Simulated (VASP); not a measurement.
# SbAs (R-3m) in VASP: notebook, part 2 of 2

VASP 6.6.1.

### Step 3. Single point, PBEsol

Contents of INCAR:

```
SYSTEM = SbAs
PREC = Accurate
ENCUT = 520
EDIFF = 1E-6
ISMEAR = 0
SIGMA = 0.15
LREAL = .FALSE.
LASPH = .TRUE.
NELM = 60
ALGO = Normal
ISIF = 2
LWAVE = .FALSE.
LCHARG = .FALSE.
GGA = PS
NBANDS = 12
```

Contents of KPOINTS:

```
regular mesh
0
G
  18 18 18
  0 0 0
```

Contents of POSCAR:

```
SbAs
1.0
    2.1681679837      1.2517923690      3.1130116255
   -2.1681679837      1.2517923690      3.1130116255
    0.0000000000     -2.5035847381      3.1130116255
Sb As
1 1
Direct
    0.5000000000      0.5000000000      0.5000000000
    0.0000000000      0.0000000000      0.0000000000
```

Potentials or basis: VASP PAW PBE potentials, release 64 (Sb, As).

Command:

```console
> cat potpaw_PBE.64/Sb/POTCAR potpaw_PBE.64/As/POTCAR > POTCAR
> mpirun -np 1 vasp_std > vasp.out
```

OUTCAR:

```text
SYSTEM = SbAs
   PREC = Accurate
   ENCUT = 520
   EDIFF = 1E-6
   ISMEAR = 0
   LREAL = .FALSE.
   LASPH = .TRUE.
   NELM = 60
   ISIF = 2
   GGA = PS

 ion  position               nearest neighbor table
   1  0.500  0.500  0.500-   2 2.95   2 2.95   2 2.95   2 2.95   2 2.95   2 2.95
   2  0.000  0.000  0.000-   1 2.95   1 2.95   1 2.95   1 2.95   1 2.95   1 2.95

  LATTYP: Found a trigonal (rhomboedric) cell.
 ALAT       =     3.9948439170
 COS(alpha) =     0.4108631088

  Lattice vectors:

 A1 = (   2.1681679837,   1.2517923690,   3.1130116255)
 A2 = (  -2.1681679837,   1.2517923690,   3.1130116255)
[... 541 lines left out ...]
      9      11.9661      0.00000
     10      12.6208      0.00000
     11      14.1030      0.00000
     12      16.2642      0.00000

 [... further k-points ...]
[... 5 lines left out ...]
  --------------------------------------------------------------------------------------
  -------------------------------------------------------------------------------------
  Total       -1.7475494     -1.7475494     -0.4951448      0.0000000      0.0000000      0.0000000
  in kB      -55.2309886    -55.2309886    -15.6489642      0.0000000      0.0000000      0.0000000
  external PRESSURE =     -42.0369805 kB  Pullay stress =       0.0000000 kB

 VOLUME and BASIS-vectors are now :
 -----------------------------------------------------------------------------
  energy-cutoff  :      520.00
  volume of cell :       50.69
      direct lattice vectors                 reciprocal lattice vectors
     2.168167984  1.251792369  3.113011625     0.230609438  0.133142421  0.107077446
    -2.168167984  1.251792369  3.113011625    -0.230609438  0.133142421  0.107077446
     0.000000000 -2.503584738  3.113011625     0.000000000 -0.266284842  0.107077446

 POSITION                                       TOTAL-FORCE (eV/Angst)
 -----------------------------------------------------------------------------------
      0.00000     -0.00000      4.66952        -0.000000     -0.000000      0.000000
      0.00000      0.00000      0.00000         0.000000      0.000000     -0.000000
 -----------------------------------------------------------------------------------
    total drift:                                0.000000      0.000000     -0.000000

  FREE ENERGIE OF THE ION-ELECTRON SYSTEM (eV)
  ---------------------------------------------------
  free  energy   TOTEN  =        -9.5288099687 eV

  energy  without entropy=       -9.5175923445  energy(sigma->0) =       -9.52320116
```

stdout:

```text
POSCAR found type information on POSCAR SbAs
 POSCAR found :  2 types and       2 ions
 scaLAPACK will be used
 -----------------------------------------------------------------------------
|                                                                             |
|                                                                             |
|     You enforced a specific xc type in the INCAR file but a different       |
|     I HOPE YOU KNOW WHAT YOU ARE DOING!                                     |
|                                                                             |
 -----------------------------------------------------------------------------

 LDA part: xc-table for (Slater+PW92), standard interpolation
 POSCAR, INCAR and KPOINTS ok, starting setup
 FFT: planning ... GRIDC
 FFT: planning ... GRID_SOFT
 FFT: planning ... GRID
 WAVECAR not read
 entering main loop
```

Wall time 3 min (1 thread of Oxide Virtual Turin-like, shared host); peak memory 0.45 GiB.

Results:

```yaml
Free_energy: -9.5288 eV
Pressure: -4.2 GPa
Band_gap_on_the_k_mesh: zero (bands 5 and 6 overlap by 1.20 eV)
```

Levels at points of the mesh, in eV from the Fermi level:
| k point | band 3 | band 4 | band 5 | band 6 | band 7 | band 8 |
| --- | --- | --- | --- | --- | --- | --- |
| (0.00, 0.00, 0.00) | -2.07 | -2.07 | -0.74 | 3.36 | 3.97 | 3.97 |
| (0.50, 0.00, 0.00) | -0.90 | -0.51 | -0.37 | -0.13 | 0.84 | 1.02 |
| (0.50, 0.50, 0.00) | -5.91 | -4.17 | -3.07 | 2.55 | 5.14 | 5.61 |
| (0.50, 0.50, 0.50) | -1.36 | -1.36 | -0.96 | -0.76 | -0.76 | -0.21 |

Caveat: the cell stands under tension; the PAW data sets were made with another functional, which shifts forces and pressure a little; spin-orbit coupling is left out, which moves the levels of the heavy elements.

### Step 4. Single point, PBEsol

Contents of INCAR:

```
PREC     = Accurate       # precision mode
ENCUT    = 520            # plane-wave cutoff, eV
EDIFF    = 1E-6           # SCF threshold, eV
ISMEAR   = 0              # smearing method
SIGMA    = 0.15           # smearing width, eV
LREAL    = False          # projectors in reciprocal space
LASPH    = True           # aspherical terms in the spheres
NELM     = 80             # most SCF steps
ALGO     = Normal         # electronic algorithm
ISIF     = 2              # what is computed and relaxed
LWAVE    = False          # write WAVECAR
LCHARG   = True           # write CHGCAR
GGA      = PS             # functional
LELF     = True           # ELF
LVHAR    = True         
NBANDS   = 12             # bands
```

Contents of KPOINTS:

```
Automatic mesh
0
Gamma
  18 18 18
```

Contents of POSCAR:

```
SbAs
1.0
    1.8442019292      1.0647504803      4.3027850675
   -1.8442019292      1.0647504803      4.3027850675
    0.0000000000     -2.1295009606      4.3027850675
Sb As
1 1
Direct
    0.5000000000      0.5000000000      0.5000000000
    0.0000000000      0.0000000000      0.0000000000
```

Command:

```console
> cat potpaw_PBE.64/Sb/POTCAR potpaw_PBE.64/As/POTCAR > POTCAR
> mpirun -np 1 vasp_std > vasp.out
```

Wall time 5.3 min (1 thread of Oxide Virtual Turin-like, shared host); peak memory 0.49 GiB.

It converged, with:

```yaml
Free_energy: -9.1170 eV
Pressure: -5.7 GPa
Band_gap_on_the_k_mesh: zero (bands 5 and 6 overlap by 3.43 eV)
```

Stress tensor (GPa, compression positive):
```
 -2.63   0.00   0.00
  0.00  -2.63   0.00
  0.00   0.00 -11.86
```

Levels at points of the mesh, in eV from the Fermi level:
| k point | band 1 | band 2 | band 3 | band 4 | band 5 | band 6 | band 7 | band 8 | band 9 | band 10 |
| --- | --- | --- | --- | --- | --- | --- | --- | --- | --- | --- |
| (0.00, 0.00, 0.00) | -13.14 | -6.58 | -4.20 | 0.44 | 0.44 | 3.91 | 3.91 | 5.11 | 5.28 | 7.49 |
| (0.50, 0.00, 0.00) | -10.48 | -9.21 | -2.40 | -2.19 | -0.02 | 0.01 | 0.05 | 0.65 | 6.24 | 6.30 |
| (0.50, 0.50, 0.00) | -10.51 | -7.77 | -5.68 | -4.46 | -1.75 | 3.26 | 3.95 | 4.36 | 5.43 | 8.42 |
| (0.50, 0.50, 0.50) | -11.55 | -10.82 | 1.02 | 1.02 | 1.72 | 2.17 | 2.17 | 2.17 | 7.27 | 7.40 |

Caveat: the stress differs along the axes, from -12 to -3 GPa; the PAW data sets were made with another functional, which shifts forces and pressure a little; spin-orbit coupling is left out, which moves the levels of the heavy elements.

### Step 5. Summary

```tsv
cell	gap on the mesh (eV)	pressure (GPa)
a = 4.377 Å, angles 53.8°, 2 atoms	none	-4.3
a = 3.995 Å, angles 65.7°, 2 atoms	none	-4.2
a = 4.801 Å, angles 45.2°, 2 atoms	none	-5.7
```

Alike in all rows: task single point; level PBEsol; potentials or basis VASP PAW PBE potentials, release 64 (Sb, As); no spin polarisation; k mesh 18 × 18 × 18; cutoff (eV) 520; smearing gaussian 0.15 eV.

Caveats: the PAW data sets were made with another functional, which shifts forces and pressure a little; spin-orbit coupling is left out, which moves the levels of the heavy elements; the stress differs along the axes, from -8 to -2 GPa (at least some runs); the cell stands under tension (at least some runs); the stress differs along the axes, from -12 to -3 GPa (at least some runs).

Total energies depend on the potentials used, so only differences within one code and one set of settings carry meaning.
